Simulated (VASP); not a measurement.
# TaRu (Cmmm) in VASP: a series of runs

The runs below take TaRu through single point, with r2SCAN.

All numbers are computed with VASP 6.6.1; they aren't measurements. Logs are shortened: lines on timing, memory, paths and dates and some standing lists are left out, and cuts for length are marked.

### 1 The cell of the first run

It takes space group Cmmm (No. 65, orthorhombic). The conventional cell has a = 3.176 Å, b = 4.683 Å, c = 4.162 Å, α = 90.00°, β = 90.00°, γ = 90.00°. Ta (site symmetry mmm) has 8 Ru at 2.62 to 3.13 Å and 6 Ta at 2.83 to 3.18 Å within 3.5 Å. Ru (site symmetry mmm) has 8 Ta at 2.62 to 3.13 Å and 6 Ru at 2.83 to 3.18 Å within 3.5 Å.

### 2 Single point, r2SCAN (strain -0.0400 x Voigt [1, 0, 0, 0, 0, 0])

Contents of POSCAR:

```
TaRu
1.0
    1.5879571200     -2.3416130000      0.0000000000
    1.5879571200      2.3416130000      0.0000000000
    0.0000000000      0.0000000000      4.1624230000
Ta Ru
1 1
Direct
    0.5000000000      0.5000000000      0.5000000000
    0.0000000000      0.0000000000      0.0000000000
```

Contents of INCAR.step1:

```
SYSTEM = TaRu
  ALGO = Normal
  EDIFF = 1E-4
  ENCUT = 520
  GGA = PE
  ISMEAR = 0
  LASPH = .True.
  LCHARG = .False.
  LREAL = .False.
  LWAVE = .True.
  NBANDS = 20
  NELM = 100
  PREC = Accurate
  SIGMA = 0.15
```

Contents of INCAR.step2:

```
SYSTEM = TaRu
  ALGO = Normal
  EDIFF = 1E-6
  ENCUT = 520
  ISIF = 2
  ISMEAR = 0
  ISTART = 1
  LASPH = .True.
  LCHARG = .False.
  LMIXTAU = .True.
  LREAL = .False.
  LWAVE = .False.
  METAGGA = R2SCAN
  NBANDS = 20
  NELM = 100
  PREC = Accurate
  SIGMA = 0.15
```

Contents of KPOINTS:

```
k-points
0
Gamma
  18 18 12
  0 0 0
```

Potentials or basis: VASP PAW PBE potentials, release 64 (Ta_pv, Ru_pv).

Command:

```bash
cat potpaw_PBE.64/Ta_pv/POTCAR potpaw_PBE.64/Ru_pv/POTCAR > POTCAR
cp INCAR.step1 INCAR
mpirun -np 1 vasp_std > vasp.out
cp INCAR.step2 INCAR
mpirun -np 1 vasp_std > vasp.out
```

OUTCAR:

```text
SYSTEM = TaRu
   EDIFF = 1E-6
   ENCUT = 520
   ISIF = 2
   ISMEAR = 0
   ISTART = 1
   LASPH = .True.
   LREAL = .False.
   METAGGA = R2SCAN
   NELM = 100
   PREC = Accurate

 ion  position               nearest neighbor table
   1  0.500  0.500  0.500-   2 2.62   2 2.62   2 2.62   2 2.62   2 3.13   2 3.13   2 3.13   2 3.13

   2  0.000  0.000  0.000-   1 2.62   1 2.62   1 2.62   1 2.62   1 3.13   1 3.13   1 3.13   1 3.13

  LATTYP: Found a base centered orthorhombic cell.
 ALAT       =     3.1759142400
 B/A-ratio  =     1.4746071985
 C/A-ratio  =     1.3106219770

  Lattice vectors:

 A1 = (   1.5879571200,  -2.3416130000,   0.0000000000)
 A2 = (   1.5879571200,   2.3416130000,   0.0000000000)
 A3 = (   0.0000000000,   0.0000000000,   4.1624230000)

Analysis of symmetry for initial positions (statically):
=====================================================================
 Subroutine PRICEL returns:
 Original cell was already a primitive cell.

 Routine SETGRP: Setting up the symmetry group for a
 base centered orthorhombic supercell.

 Subroutine GETGRP returns: Found  8 space group operations
 (whereof  8 operations were pure point group operations)
 out of a pool of  8 trial point group operations.

The static configuration has the point symmetry D_2h.

Analysis of symmetry for dynamics (positions and initial velocities):
=====================================================================
 Subroutine PRICEL returns:
 Original cell was already a primitive cell.

 Routine SETGRP: Setting up the symmetry group for a
 base centered orthorhombic supercell.

 Subroutine GETGRP returns: Found  8 space group operations
 (whereof  8 operations were pure point group operations)
 out of a pool of  8 trial point group operations.

The dynamic configuration has the point symmetry D_2h.

 Subroutine INISYM returns: Found  8 space group operations
 (whereof  8 operations are pure point group operations),
 and found     1 'primitive' translations

----------------------------------------------------------------------------------------

                                     Primitive cell

  volume of cell :      30.9549

  direct lattice vectors                    reciprocal lattice vectors
     1.587957120 -2.341613000  0.000000000     0.314869963 -0.213528025  0.000000000
     1.587957120  2.341613000  0.000000000     0.314869963  0.213528025  0.000000000
     0.000000000  0.000000000  4.162423000     0.000000000  0.000000000  0.240244684

  length of vectors
     2.829268325  2.829268325  4.162423000     0.380443572  0.380443572  0.240244684

  position of ions in fractional coordinates (direct lattice)
     0.500000000  0.500000000  0.500000000
     0.000000000  0.000000000  0.000000000

  ion indices of the primitive-cell ions
   primitive index   ion index
                 1           1
                 2           2

----------------------------------------------------------------------------------------

 KPOINTS: k-points

Automatic generation of k-mesh.
 Grid dimensions read from file:
 generate k-points for:   18   18   12

 Generating k-lattice:

  Cartesian coordinates                     Fractional coordinates (reciprocal lattice)
     0.017492776 -0.011862668  0.000000000     0.055555556  0.000000000  0.000000000
     0.017492776  0.011862668  0.000000000     0.000000000  0.055555556  0.000000000
     0.000000000  0.000000000  0.020020390     0.000000000  0.000000000  0.083333333

  Length of vectors
     0.021135754  0.021135754  0.020020390

  Shift w.r.t. Gamma in fractional coordinates (k-lattice)
     0.000000000  0.000000000  0.000000000

 Subroutine IBZKPT returns following result:
 ===========================================

 Found    637 irreducible k-points:

 Following reciprocal coordinates:
            Coordinates               Weight
  0.000000  0.000000  0.000000      1.000000
  0.055556  0.000000  0.000000      4.000000
  0.111111  0.000000  0.000000      4.000000
  0.166667  0.000000  0.000000      4.000000
  0.222222 -0.000000  0.000000      4.000000
  0.277778 -0.000000  0.000000      4.000000
[... 16 lines left out ...]
 -0.277778  0.055556  0.000000      4.000000
 -0.222222  0.055556  0.000000      4.000000
 [... further k-points ...]
   k-points           NKPTS =    637   k-points in BZ     NKDIM =    637   number of bands    NBANDS=     20
   number of dos      NEDOS =    301   number of ions     NIONS =      2
   total plane-waves  NPLWV =  18432
   dimension x,y,z NGX =    24 NGY =   24 NGZ =   32
   dimension x,y,z NGXF=    48 NGYF=   48 NGZF=   64
   ions per type =               1   1
   NGX,Y,Z   is equivalent  to a cutoff of  14.10, 14.10, 12.78 a.u.
   NGXF,Y,Z  is equivalent  to a cutoff of  28.20, 28.20, 25.56 a.u.
 SYSTEM =  TaRu
   PREC   = accura    normal or accurate (medium, high low for compatibility)
   ISTART =      1    job   : 0-new  1-cont  2-samecut
   ICHARG =      0    charge: 1-file 2-atom 10-const
   ISPIN  =      1    spin polarized calculation?
   LNONCOLLINEAR =      F non collinear calculations
   LSORBIT =      F    spin-orbit coupling
   LASPH  =      T    aspherical Exc in radial PAW
   ENCUT  =  520.0 eV  38.22 Ry    6.18 a.u.   5.26  5.26  7.74*2*pi/ulx,y,z
   NELM   =    100;   NELMIN=  2; NELMDL=  0     # of ELM steps
   EDIFF  = 0.1E-05   stopping-criterion for ELM
   LREAL  =      F    real-space projection
   EDIFFG = 0.1E-04   stopping-criterion for IOM
   NSW    =      0    number of steps for IOM
   IBRION =     -1    ionic relax: 0-MD 1-quasi-New 2-CG
   NFREE  =      0    steps in history (QN), initial steepest desc. (CG)
   ISIF   =      2    stress and relaxation
   ISYM   =      2    0-nonsym 1-usesym 2-fastsym
   POTIM  = 0.5000    time-step for ionic-motion
   TEBEG  =    0.0;   TEEND  =   0.0 temperature during run
   PSTRESS=    0.0 pullay stress
   NELECT =      25.0000    total number of electrons
   NUPDOWN=      -1.0000    fix difference up-down
   EMIN   =  10.00;   EMAX   =-10.00  energy-range for DOS
   EFERMI =   0.00;   METHOD = LEGACY
   ISMEAR =     0;   SIGMA  =   0.15  broadening in eV -4-tet -1-fermi 0-gaus
   EFERMI_NEDOS =   21; number of points for ismear=-14 and -15
   IALGO  =     38    algorithm
   IMIX   =      4    mixing-type and parameters
     AMIX     =   0.40;   BMIX     =  1.00
     AMIX_MAG =   1.60;   BMIX_MAG =  1.00
  volume/ion in A,a.u.               =      15.48       104.45
  Fermi-wavevector in a.u.,A,eV,Ry     =   1.524561  2.881003 31.623833  2.324286
  Thomas-Fermi vector in A             =   2.632851
   LORBIT       =      0    0 simple, 1 ext, 2 COOP (PROOUT), +10 PAW based schemes
   METAGGA = R2SCAN    functional components
   LHFCALC =     F    Hartree Fock is set to
   AEXX    =    0.0000 exact exchange contribution
   IVDW    =     0    specifies the selected vdW correction
   LEPSILON=     F    determine dielectric tensor
   LRPA    =     F    only Hartree local field effects (RPA)
 non-spin polarized calculation
 Gauss-broadening in eV      SIGMA  =   0.15
  energy-cutoff  :      520.00
  volume of cell :       30.95
 maximum number of plane-waves:       852
 NGX is ok and might be reduce to    24
   NGX = 11   NGY = 11   NGZ = 15

 number of electron      25.0000004 magnetization

 Free energy of the ion-electron system (eV)
  ---------------------------------------------------
  ext. energy  EPLUGINS =         0.00000000
  ---------------------------------------------------
  free energy    TOTEN  =       -74.29322257 eV

  energy without entropy =      -74.27056340  energy(sigma->0) =      -74.28189298

 E-fermi :   9.1861     XC(G=0): -14.6004

 val. band max:        9.1845026965   @ k =   0.2778   0.1111   0.1667
 cond. band min:       9.1924436950   @ k =   0.2778   0.0556   0.1667
 fundamental gap:      0.0079409986
 Fermi energy:         9.1860758849

 k-point     1 :       0.0000    0.0000    0.0000
  band No.  band energies     occupation
      1     -35.1927      2.00000
      2     -34.9291      2.00000
      3     -34.7141      2.00000
      4     -26.5544      2.00000
      5     -26.0243      2.00000
      6     -25.8709      2.00000
[... 12 lines left out ...]
     19      18.0195      0.00000
     20      20.3804      0.00000

 k-point     2 :       0.0556    0.0000    0.0000
  band No.  band energies     occupation
      1     -35.1900      2.00000
      2     -34.9352      2.00000
      3     -34.7208      2.00000
      4     -26.5535      2.00000
      5     -26.0441      2.00000
      6     -25.8876      2.00000
[... 12 lines left out ...]
     19      18.0195      0.00000
     20      20.3801      0.00000

 k-point     3 :       0.1111    0.0000    0.0000
  band No.  band energies     occupation
      1     -35.1823      2.00000
      2     -34.9545      2.00000
      3     -34.7385      2.00000
      4     -26.5512      2.00000
      5     -26.1152      2.00000
      6     -25.9209      2.00000
[... 12 lines left out ...]
     19      18.0195      0.00000
     20      20.3795      0.00000

 k-point     4 :       0.1667    0.0000    0.0000
  band No.  band energies     occupation
      1     -35.1704      2.00000
      2     -34.9885      2.00000
      3     -34.7610      2.00000
      4     -26.5475      2.00000
      5     -26.2443      2.00000
      6     -25.9491      2.00000
[... 12 lines left out ...]
     19      18.0194      0.00000
     20      20.3773      0.00000

 k-point     5 :       0.2222   -0.0000    0.0000
  band No.  band energies     occupation
      1     -35.1559      2.00000
      2     -35.0363      2.00000
      3     -34.7819      2.00000
      4     -26.5431      2.00000
      5     -26.4108      2.00000
      6     -25.9716      2.00000
[... 12 lines left out ...]
     19      18.4509      0.00000
     20      20.4100      0.00000
[... 353 lines left out ...]
      6     -26.0307      2.00000
[... 12 lines left out ...]
     19      18.4979      0.00000
     20      20.3822      0.00000

 k-point    22 :      -0.3333    0.0556    0.0000
  band No.  band energies     occupation
      1     -35.1340      2.00000
      2     -35.1310      2.00000
      3     -34.8190      2.00000
      4     -26.7186      2.00000
      5     -26.5220      2.00000
      6     -26.0141      2.00000
[... 12 lines left out ...]
     19      19.2539      0.00000
     20      20.3854      0.00000

 k-point    23 :      -0.2778    0.0556    0.0000
  band No.  band energies     occupation
      1     -35.1460      2.00000
      2     -35.0765      2.00000
      3     -34.8076      2.00000
      4     -26.5505      2.00000
      5     -26.5259      2.00000
      6     -25.9974      2.00000
[... 12 lines left out ...]
     19      19.2210      0.00000
     20      20.1117      0.00000

 k-point    24 :      -0.2222    0.0556    0.0000
  band No.  band energies     occupation
      1     -35.1611      2.00000
      2     -35.0205      2.00000
      3     -34.7920      2.00000
      4     -26.5313      2.00000
      5     -26.3719      2.00000
      6     -25.9823      2.00000
[... 12 lines left out ...]
     19      18.0194      0.00000
     20      20.3755      0.00000

 [... further k-points ...]
[... 5 lines left out ...]
  --------------------------------------------------------------------------------------
  -------------------------------------------------------------------------------------
  Total        1.8788601      0.4612408      1.5753475      0.0000000      0.0000000      0.0000000
  in kB       97.2467107     23.8730668     81.5373985      0.0000000      0.0000000      0.0000000
  external PRESSURE =      67.5523920 kB  Pullay stress =       0.0000000 kB

 VOLUME and BASIS-vectors are now :
 -----------------------------------------------------------------------------
  energy-cutoff  :      520.00
  volume of cell :       30.95
      direct lattice vectors                 reciprocal lattice vectors
     1.587957120 -2.341613000  0.000000000     0.314869963 -0.213528025  0.000000000
     1.587957120  2.341613000  0.000000000     0.314869963  0.213528025  0.000000000
     0.000000000  0.000000000  4.162423000     0.000000000  0.000000000  0.240244684

 POSITION                                       TOTAL-FORCE (eV/Angst)
 -----------------------------------------------------------------------------------
      1.58796      0.00000      2.08121         0.000000      0.000000      0.000000
      0.00000      0.00000      0.00000         0.000000      0.000000      0.000000
 -----------------------------------------------------------------------------------
    total drift:                                0.000000     -0.000000      0.000000

  FREE ENERGIE OF THE ION-ELECTRON SYSTEM (eV)
  ---------------------------------------------------
  free  energy   TOTEN  =       -74.2932225725 eV

  energy  without entropy=      -74.2705633962  energy(sigma->0) =      -74.28189298
```

It took 6.4 min on 1 thread of Intel Xeon 6975P-C (Granite Rapids), shared host; peak memory 0.48 GiB.

Results:

```
Free energy            : -74.2932 eV
Pressure               : 6.8 GPa
Band gap on the k mesh : zero (an odd number of electrons rules out a gap without spin polarisation)
```

Caveat: the cell differs from its parent crystal (strain -0.0400 x Voigt [1, 0, 0, 0, 0, 0]); the stress differs along the axes, from 2 to 10 GPa; the PAW data sets were made with another functional, which shifts forces and pressure a little; spin-orbit coupling is left out, which moves the levels of the heavy elements.

(Part 1 of 2 ends here.)
